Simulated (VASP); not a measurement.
# ZnAg (Pm-3m) in VASP: notebook

The runs below take ZnAg through single point, with PBEsol.

Everything below comes from runs of VASP 6.6.1. Logs are shortened: lines on timing, memory, paths and dates and some standing lists are left out, and cuts for length are marked.

**1. The cell of the first run**

The structure is cubic, space group Pm-3m (No. 221). Conventional cell: a = 3.156 Å, b = 3.156 Å, c = 3.156 Å, α = 90.00°, β = 90.00°, γ = 90.00°. Zn (site symmetry m-3m) has 8 Ag at 2.73 Å and 6 Zn at 3.16 Å within 3.6 Å. Ag (site symmetry m-3m) has 8 Zn at 2.73 Å and 6 Ag at 3.16 Å within 3.6 Å.

**2. Single point, PBEsol**

INCAR

```
ALGO     = Normal         # electronic algorithm
EDIFF    = 1E-6           # SCF threshold, eV
ENCUT    = 520            # plane-wave cutoff, eV
GGA      = PS             # functional
ISIF     = 2              # what is computed and relaxed
ISMEAR   = 0              # smearing method
LASPH    = T              # aspherical terms in the spheres
LCHARG   = F              # write CHGCAR
LREAL    = F              # projectors in reciprocal space
LWAVE    = F              # write WAVECAR
NBANDS   = 18             # bands
NELM     = 100            # most SCF steps
PREC     = Accurate       # precision mode
SIGMA    = 0.15           # smearing width, eV
```

KPOINTS

```
k-points
0
Gamma
  16 16 16
```

POSCAR

```
ZnAg
1.0
    3.1560000000      0.0000000000      0.0000000000
    0.0000000000      3.1560000000      0.0000000000
    0.0000000000      0.0000000000      3.1560000000
Zn Ag
1 1
Direct
    0.5000000000      0.5000000000      0.5000000000
    0.0000000000      0.0000000000      0.0000000000
```

Potentials or basis: VASP PAW PBE potentials, release 64 (Zn, Ag).

Launch:

```console
> cat potpaw_PBE.64/Zn/POTCAR potpaw_PBE.64/Ag/POTCAR > POTCAR
> mpirun -np 1 vasp_std > vasp.out
```

OUTCAR:

```text
EDIFF = 1E-6
   ENCUT = 520
   GGA = PS
   ISIF = 2
   ISMEAR = 0
   LASPH = T
   LREAL = F
   NELM = 100
   PREC = Accurate

 ion  position               nearest neighbor table
   1  0.500  0.500  0.500-   2 2.73   2 2.73   2 2.73   2 2.73   2 2.73   2 2.73   2 2.73   2 2.73

   2  0.000  0.000  0.000-   1 2.73   1 2.73   1 2.73   1 2.73   1 2.73   1 2.73   1 2.73   1 2.73

  LATTYP: Found a simple cubic cell.
 ALAT       =     3.1560000000

  Lattice vectors:

 A1 = (   3.1560000000,   0.0000000000,   0.0000000000)
 A2 = (   0.0000000000,   3.1560000000,   0.0000000000)
 A3 = (   0.0000000000,   0.0000000000,   3.1560000000)

Analysis of symmetry for initial positions (statically):
=====================================================================
 Subroutine PRICEL returns:
 Original cell was already a primitive cell.

 Routine SETGRP: Setting up the symmetry group for a
 simple cubic supercell.

 Subroutine GETGRP returns: Found 48 space group operations
 (whereof 48 operations were pure point group operations)
 out of a pool of 48 trial point group operations.

The static configuration has the point symmetry O_h .

Analysis of symmetry for dynamics (positions and initial velocities):
=====================================================================
 Subroutine PRICEL returns:
 Original cell was already a primitive cell.

 Routine SETGRP: Setting up the symmetry group for a
 simple cubic supercell.

 Subroutine GETGRP returns: Found 48 space group operations
 (whereof 48 operations were pure point group operations)
 out of a pool of 48 trial point group operations.

The dynamic configuration has the point symmetry O_h .

 Subroutine INISYM returns: Found 48 space group operations
 (whereof 48 operations are pure point group operations),
 and found     1 'primitive' translations

----------------------------------------------------------------------------------------

                                     Primitive cell

  volume of cell :      31.4348

  direct lattice vectors                    reciprocal lattice vectors
     3.156000000  0.000000000  0.000000000     0.316856781  0.000000000  0.000000000
     0.000000000  3.156000000  0.000000000     0.000000000  0.316856781  0.000000000
     0.000000000  0.000000000  3.156000000     0.000000000  0.000000000  0.316856781

  length of vectors
     3.156000000  3.156000000  3.156000000     0.316856781  0.316856781  0.316856781

[... 72 lines left out ...]
   ISTART =      0    job   : 0-new  1-cont  2-samecut
   ICHARG =      2    charge: 1-file 2-atom 10-const
   ISPIN  =      1    spin polarized calculation?
   LNONCOLLINEAR =      F non collinear calculations
   LSORBIT =      F    spin-orbit coupling
   LASPH  =      T    aspherical Exc in radial PAW
   ENCUT  =  520.0 eV  38.22 Ry    6.18 a.u.   5.87  5.87  5.87*2*pi/ulx,y,z
   NELM   =    100;   NELMIN=  2; NELMDL= -5     # of ELM steps
   EDIFF  = 0.1E-05   stopping-criterion for ELM
   LREAL  =      F    real-space projection
[... 7 lines left out ...]
   TEBEG  =    0.0;   TEEND  =   0.0 temperature during run
   PSTRESS=    0.0 pullay stress
   NELECT =      23.0000    total number of electrons
   NUPDOWN=      -1.0000    fix difference up-down
   EMIN   =  10.00;   EMAX   =-10.00  energy-range for DOS
   EFERMI =   0.00;   METHOD = LEGACY
   ISMEAR =     0;   SIGMA  =   0.15  broadening in eV -4-tet -1-fermi 0-gaus
   EFERMI_NEDOS =   21; number of points for ismear=-14 and -15
   IALGO  =     38    algorithm
   IMIX   =      4    mixing-type and parameters
     AMIX     =   0.40;   BMIX     =  1.00
     AMIX_MAG =   1.60;   BMIX_MAG =  1.00
  volume/ion in A,a.u.               =      15.72       106.07
  Fermi-wavevector in a.u.,A,eV,Ry     =   1.475187  2.787699 29.608687  2.176177
  Thomas-Fermi vector in A             =   2.589867
   LORBIT       =      0    0 simple, 1 ext, 2 COOP (PROOUT), +10 PAW based schemes
   GGA     = PS    functional components
   LHFCALC =     F    Hartree Fock is set to
   AEXX    =    0.0000 exact exchange contribution
   IVDW    =     0    specifies the selected vdW correction
   LEPSILON=     F    determine dielectric tensor
   LRPA    =     F    only Hartree local field effects (RPA)
 non-spin polarized calculation
 Gauss-broadening in eV      SIGMA  =   0.15
  energy-cutoff  :      520.00
  volume of cell :       31.43
 maximum number of plane-waves:       876
 NGX is ok and might be reduce to    24
   NGX = 11   NGY = 11   NGZ = 11

 number of electron      23.0000018 magnetization

 Free energy of the ion-electron system (eV)
  ---------------------------------------------------
  ext. energy  EPLUGINS =         0.00000000
  ---------------------------------------------------
  free energy    TOTEN  =        -5.00900974 eV

  energy without entropy =       -5.00206781  energy(sigma->0) =       -5.00553878

 E-fermi :   6.1556     XC(G=0): -12.2416

 val. band max:        6.1489780675   @ k =   0.3750   0.3125   0.1250
 cond. band min:       6.1578831482   @ k =   0.5000   0.3750   0.3125
 fundamental gap:      0.0089050807
 Fermi energy:         6.1555987804

 k-point     1 :       0.0000    0.0000    0.0000
  band No.  band energies     occupation
      1      -3.3062      2.00000
      2      -1.7047      2.00000
      3      -1.7047      2.00000
      4      -1.1088      2.00000
      5      -1.1088      2.00000
      6      -1.1088      2.00000
[... 481 lines left out ...]
      5      -1.0461      2.00000
      6       0.0278      2.00000
[... 10 lines left out ...]
     17      17.9439      0.00000
     18      20.4483      0.00000

 [... further k-points ...]

------------------------ aborting loop because EDIFF is reached ----------------------------------------

  FORCE on cell =-STRESS in cart. coord.  units (eV):
  Direction    XX          YY          ZZ          XY          YZ          ZX
  --------------------------------------------------------------------------------------
  -------------------------------------------------------------------------------------
  Total       -0.7245567     -0.7245567     -0.7245567     -0.0000000      0.0000000     -0.0000000
  in kB      -36.9293760    -36.9293760    -36.9293760     -0.0000000      0.0000000     -0.0000000
  external PRESSURE =     -36.9293760 kB  Pullay stress =       0.0000000 kB

 VOLUME and BASIS-vectors are now :
 -----------------------------------------------------------------------------
  energy-cutoff  :      520.00
  volume of cell :       31.43
      direct lattice vectors                 reciprocal lattice vectors
     3.156000000  0.000000000  0.000000000     0.316856781  0.000000000  0.000000000
     0.000000000  3.156000000  0.000000000     0.000000000  0.316856781  0.000000000
     0.000000000  0.000000000  3.156000000     0.000000000  0.000000000  0.316856781

 POSITION                                       TOTAL-FORCE (eV/Angst)
 -----------------------------------------------------------------------------------
      1.57800      1.57800      1.57800         0.000000      0.000000      0.000000
      0.00000      0.00000      0.00000         0.000000      0.000000      0.000000
 -----------------------------------------------------------------------------------
    total drift:                                0.000000      0.000000     -0.000000

  FREE ENERGIE OF THE ION-ELECTRON SYSTEM (eV)
  ---------------------------------------------------
  free  energy   TOTEN  =        -5.0090097430 eV

  energy  without entropy=       -5.0020678074  energy(sigma->0) =       -5.00553878
```

OSZICAR:

```text
N       E                     dE             d eps       ncg     rms          rms(c)
DAV:   1     0.128884446527E+03    0.12888E+03   -0.11411E+04  6052   0.164E+03
DAV:   2    -0.731343985818E+00   -0.12962E+03   -0.12423E+03  6002   0.312E+02
DAV:   3    -0.556554626577E+01   -0.48342E+01   -0.48042E+01  6526   0.674E+01
DAV:   4    -0.560334744281E+01   -0.37801E-01   -0.37789E-01  6502   0.533E+00
DAV:   5    -0.560372732532E+01   -0.37988E-03   -0.37988E-03  6246   0.556E-01    0.671E+00
DAV:   6    -0.503951580361E+01    0.56421E+00   -0.20820E+00  6270   0.181E+01    0.421E+00
DAV:   7    -0.501954336409E+01    0.19972E-01   -0.32263E-02  7274   0.397E+00    0.237E+00
DAV:   8    -0.500907037279E+01    0.10473E-01   -0.74971E-03  6166   0.915E-01    0.150E-01
DAV:   9    -0.500900307602E+01    0.67297E-04   -0.16526E-04  8378   0.295E-01    0.467E-02
DAV:  10    -0.500901109562E+01   -0.80196E-05   -0.39518E-05  7498   0.723E-02    0.101E-02
DAV:  11    -0.500900974867E+01    0.13470E-05   -0.67208E-06  6206   0.327E-02    0.291E-03
DAV:  12    -0.500900974299E+01    0.56802E-08   -0.67572E-08  3166   0.232E-03
   1 F= -.50090097E+01 E0= -.50055388E+01  d E =-.694194E-02
```

It took 65 s on 1 thread of Intel Xeon 8259CL, shared host; peak memory 0.22 GiB.

What came out:

```
Free energy            : -5.0090 eV
Pressure               : -3.7 GPa
Band gap on the k mesh : zero (an odd number of electrons rules out a gap without spin polarisation)
```

Caveat: the cell stands under tension; the PAW data sets were made with another functional, which shifts forces and pressure a little.

**3. Single point, PBEsol**

INCAR

```
SYSTEM = ZnAg
ALGO = Normal
EDIFF = 1E-6
ENCUT = 520
GGA = PS
ISIF = 2
ISMEAR = 0
LASPH = .True.
LCHARG = .True.
LELF = .True.
LREAL = .False.
LVHAR = .True.
LWAVE = .False.
NBANDS = 18
NELM = 80
PREC = Accurate
SIGMA = 0.15
```

KPOINTS

```
k-points
0
Gamma
  16 16 16
  0 0 0
```

POSCAR is that of step 2.

Potentials or basis: VASP PAW PBE potentials, release 64 (Zn, Ag).

Launch:

```console
> cat potpaw_PBE.64/Zn/POTCAR potpaw_PBE.64/Ag/POTCAR > POTCAR
> mpirun -np 1 vasp_std > vasp.out
```

OUTCAR:

```text
SYSTEM = ZnAg
   EDIFF = 1E-6
   ENCUT = 520
   GGA = PS
   ISIF = 2
   ISMEAR = 0
   LASPH = .True.
   LREAL = .False.
   NELM = 80
   PREC = Accurate

 ion  position               nearest neighbor table
   1  0.500  0.500  0.500-   2 2.73   2 2.73   2 2.73   2 2.73   2 2.73   2 2.73   2 2.73   2 2.73

   2  0.000  0.000  0.000-   1 2.73   1 2.73   1 2.73   1 2.73   1 2.73   1 2.73   1 2.73   1 2.73

  LATTYP: Found a simple cubic cell.
 ALAT       =     3.1560000000

  Lattice vectors:

 A1 = (   3.1560000000,   0.0000000000,   0.0000000000)
 A2 = (   0.0000000000,   3.1560000000,   0.0000000000)
 A3 = (   0.0000000000,   0.0000000000,   3.1560000000)

Analysis of symmetry for initial positions (statically):
=====================================================================
 Subroutine PRICEL returns:
 Original cell was already a primitive cell.

 Routine SETGRP: Setting up the symmetry group for a
 simple cubic supercell.

 Subroutine GETGRP returns: Found 48 space group operations
 (whereof 48 operations were pure point group operations)
 out of a pool of 48 trial point group operations.

The static configuration has the point symmetry O_h .

Analysis of symmetry for dynamics (positions and initial velocities):
=====================================================================
 Subroutine PRICEL returns:
 Original cell was already a primitive cell.

 Routine SETGRP: Setting up the symmetry group for a
 simple cubic supercell.

 Subroutine GETGRP returns: Found 48 space group operations
 (whereof 48 operations were pure point group operations)
 out of a pool of 48 trial point group operations.

The dynamic configuration has the point symmetry O_h .

 Subroutine INISYM returns: Found 48 space group operations
 (whereof 48 operations are pure point group operations),
 and found     1 'primitive' translations

----------------------------------------------------------------------------------------

                                     Primitive cell
[... 110 lines left out ...]
     AMIX     =   0.40;   BMIX     =  1.00
     AMIX_MAG =   1.60;   BMIX_MAG =  1.00
  volume/ion in A,a.u.               =      15.72       106.07
  Fermi-wavevector in a.u.,A,eV,Ry     =   1.475187  2.787699 29.608687  2.176177
  Thomas-Fermi vector in A             =   2.589867
   LORBIT       =      0    0 simple, 1 ext, 2 COOP (PROOUT), +10 PAW based schemes
   GGA     = PS    functional components
   LHFCALC =     F    Hartree Fock is set to
   AEXX    =    0.0000 exact exchange contribution
   IVDW    =     0    specifies the selected vdW correction
   LEPSILON=     F    determine dielectric tensor
   LRPA    =     F    only Hartree local field effects (RPA)
 non-spin polarized calculation
 Gauss-broadening in eV      SIGMA  =   0.15
  energy-cutoff  :      520.00
  volume of cell :       31.43
 maximum number of plane-waves:       876
 NGX is ok and might be reduce to    24
   NGX = 11   NGY = 11   NGZ = 11

 number of electron      23.0000018 magnetization

 Free energy of the ion-electron system (eV)
  ---------------------------------------------------
  ext. energy  EPLUGINS =         0.00000000
  ---------------------------------------------------
  free energy    TOTEN  =        -5.00900974 eV

  energy without entropy =       -5.00206781  energy(sigma->0) =       -5.00553878

 E-fermi :   6.1556     XC(G=0): -12.2416

 val. band max:        6.1489780675   @ k =   0.3750   0.3125   0.1250
 cond. band min:       6.1578831482   @ k =   0.5000   0.3750   0.3125
 fundamental gap:      0.0089050807
 Fermi energy:         6.1555987804

 k-point     1 :       0.0000    0.0000    0.0000
  band No.  band energies     occupation
      1      -3.3062      2.00000
      2      -1.7047      2.00000
      3      -1.7047      2.00000
      4      -1.1088      2.00000
      5      -1.1088      2.00000
      6      -1.1088      2.00000
[... 481 lines left out ...]
      5      -1.0461      2.00000
      6       0.0278      2.00000
[... 10 lines left out ...]
     17      17.9439      0.00000
     18      20.4483      0.00000

 [... further k-points ...]

------------------------ aborting loop because EDIFF is reached ----------------------------------------

  FORCE on cell =-STRESS in cart. coord.  units (eV):
  Direction    XX          YY          ZZ          XY          YZ          ZX
  --------------------------------------------------------------------------------------
  -------------------------------------------------------------------------------------
  Total       -0.7245567     -0.7245567     -0.7245567     -0.0000000      0.0000000     -0.0000000
  in kB      -36.9293760    -36.9293760    -36.9293760     -0.0000000      0.0000000     -0.0000000
  external PRESSURE =     -36.9293760 kB  Pullay stress =       0.0000000 kB

 VOLUME and BASIS-vectors are now :
 -----------------------------------------------------------------------------
  energy-cutoff  :      520.00
  volume of cell :       31.43
      direct lattice vectors                 reciprocal lattice vectors
     3.156000000  0.000000000  0.000000000     0.316856781  0.000000000  0.000000000
     0.000000000  3.156000000  0.000000000     0.000000000  0.316856781  0.000000000
     0.000000000  0.000000000  3.156000000     0.000000000  0.000000000  0.316856781

 POSITION                                       TOTAL-FORCE (eV/Angst)
 -----------------------------------------------------------------------------------
      1.57800      1.57800      1.57800         0.000000      0.000000      0.000000
      0.00000      0.00000      0.00000         0.000000      0.000000      0.000000
 -----------------------------------------------------------------------------------
    total drift:                                0.000000      0.000000     -0.000000

  FREE ENERGIE OF THE ION-ELECTRON SYSTEM (eV)
  ---------------------------------------------------
  free  energy   TOTEN  =        -5.0090097430 eV

  energy  without entropy=       -5.0020678074  energy(sigma->0) =       -5.00553878
```

OSZICAR:

```text
N       E                     dE             d eps       ncg     rms          rms(c)
DAV:   1     0.128884446527E+03    0.12888E+03   -0.11411E+04  6052   0.164E+03
DAV:   2    -0.731343985818E+00   -0.12962E+03   -0.12423E+03  6002   0.312E+02
DAV:   3    -0.556554626577E+01   -0.48342E+01   -0.48042E+01  6526   0.674E+01
DAV:   4    -0.560334744281E+01   -0.37801E-01   -0.37789E-01  6502   0.533E+00
DAV:   5    -0.560372732532E+01   -0.37988E-03   -0.37988E-03  6246   0.556E-01    0.671E+00
DAV:   6    -0.503951580361E+01    0.56421E+00   -0.20820E+00  6270   0.181E+01    0.421E+00
DAV:   7    -0.501954336409E+01    0.19972E-01   -0.32263E-02  7274   0.397E+00    0.237E+00
DAV:   8    -0.500907037279E+01    0.10473E-01   -0.74971E-03  6166   0.915E-01    0.150E-01
DAV:   9    -0.500900307602E+01    0.67297E-04   -0.16526E-04  8378   0.295E-01    0.467E-02
DAV:  10    -0.500901109562E+01   -0.80196E-05   -0.39518E-05  7498   0.723E-02    0.101E-02
DAV:  11    -0.500900974867E+01    0.13470E-05   -0.67208E-06  6206   0.327E-02    0.291E-03
DAV:  12    -0.500900974299E+01    0.56802E-08   -0.67572E-08  3166   0.232E-03
   1 F= -.50090097E+01 E0= -.50055388E+01  d E =-.694194E-02
```

stdout:

```text
POSCAR found type information on POSCAR ZnAg
 POSCAR found :  2 types and       2 ions
 scaLAPACK will be used
 -----------------------------------------------------------------------------
|                                                                             |
|                                                                             |
|     You enforced a specific xc type in the INCAR file but a different       |
|     I HOPE YOU KNOW WHAT YOU ARE DOING!                                     |
|                                                                             |
 -----------------------------------------------------------------------------

 LDA part: xc-table for (Slater+PW92), standard interpolation
 POSCAR, INCAR and KPOINTS ok, starting setup
 FFT: planning ... GRIDC
 FFT: planning ... GRID_SOFT
 FFT: planning ... GRID
 WAVECAR not read
 entering main loop
```

It took 80 s on 1 thread of Intel Xeon 8259CL, shared host; peak memory 0.22 GiB.

What came out:

```yaml
Free_energy: -5.0090 eV
Pressure: -3.7 GPa
Band_gap_on_the_k_mesh: zero (an odd number of electrons rules out a gap without spin polarisation)
```

Levels at points of the mesh, in eV from the Fermi level:
| k point | band 8 | band 9 | band 10 | band 11 | band 12 | band 13 | band 14 | band 15 | band 16 | band 17 |
| --- | --- | --- | --- | --- | --- | --- | --- | --- | --- | --- |
| (0.00, 0.00, 0.00) | -5.43 | -4.29 | -4.29 | -4.29 | 5.33 | 5.33 | 5.33 | 10.29 | 11.10 | 11.10 |
| (0.50, 0.00, 0.00) | -5.17 | -5.10 | -5.10 | -4.43 | -2.60 | 10.50 | 10.50 | 10.94 | 11.42 | 11.42 |
| (0.50, 0.50, 0.00) | -4.48 | -4.48 | -3.93 | -1.61 | -1.61 | 1.43 | 2.22 | 10.79 | 13.24 | 13.24 |
| (0.50, 0.50, 0.50) | -6.18 | -3.90 | -3.90 | 1.68 | 4.10 | 4.10 | 4.10 | 4.74 | 4.74 | 4.74 |

Caveat: the cell stands under tension; the PAW data sets were made with another functional, which shifts forces and pressure a little.
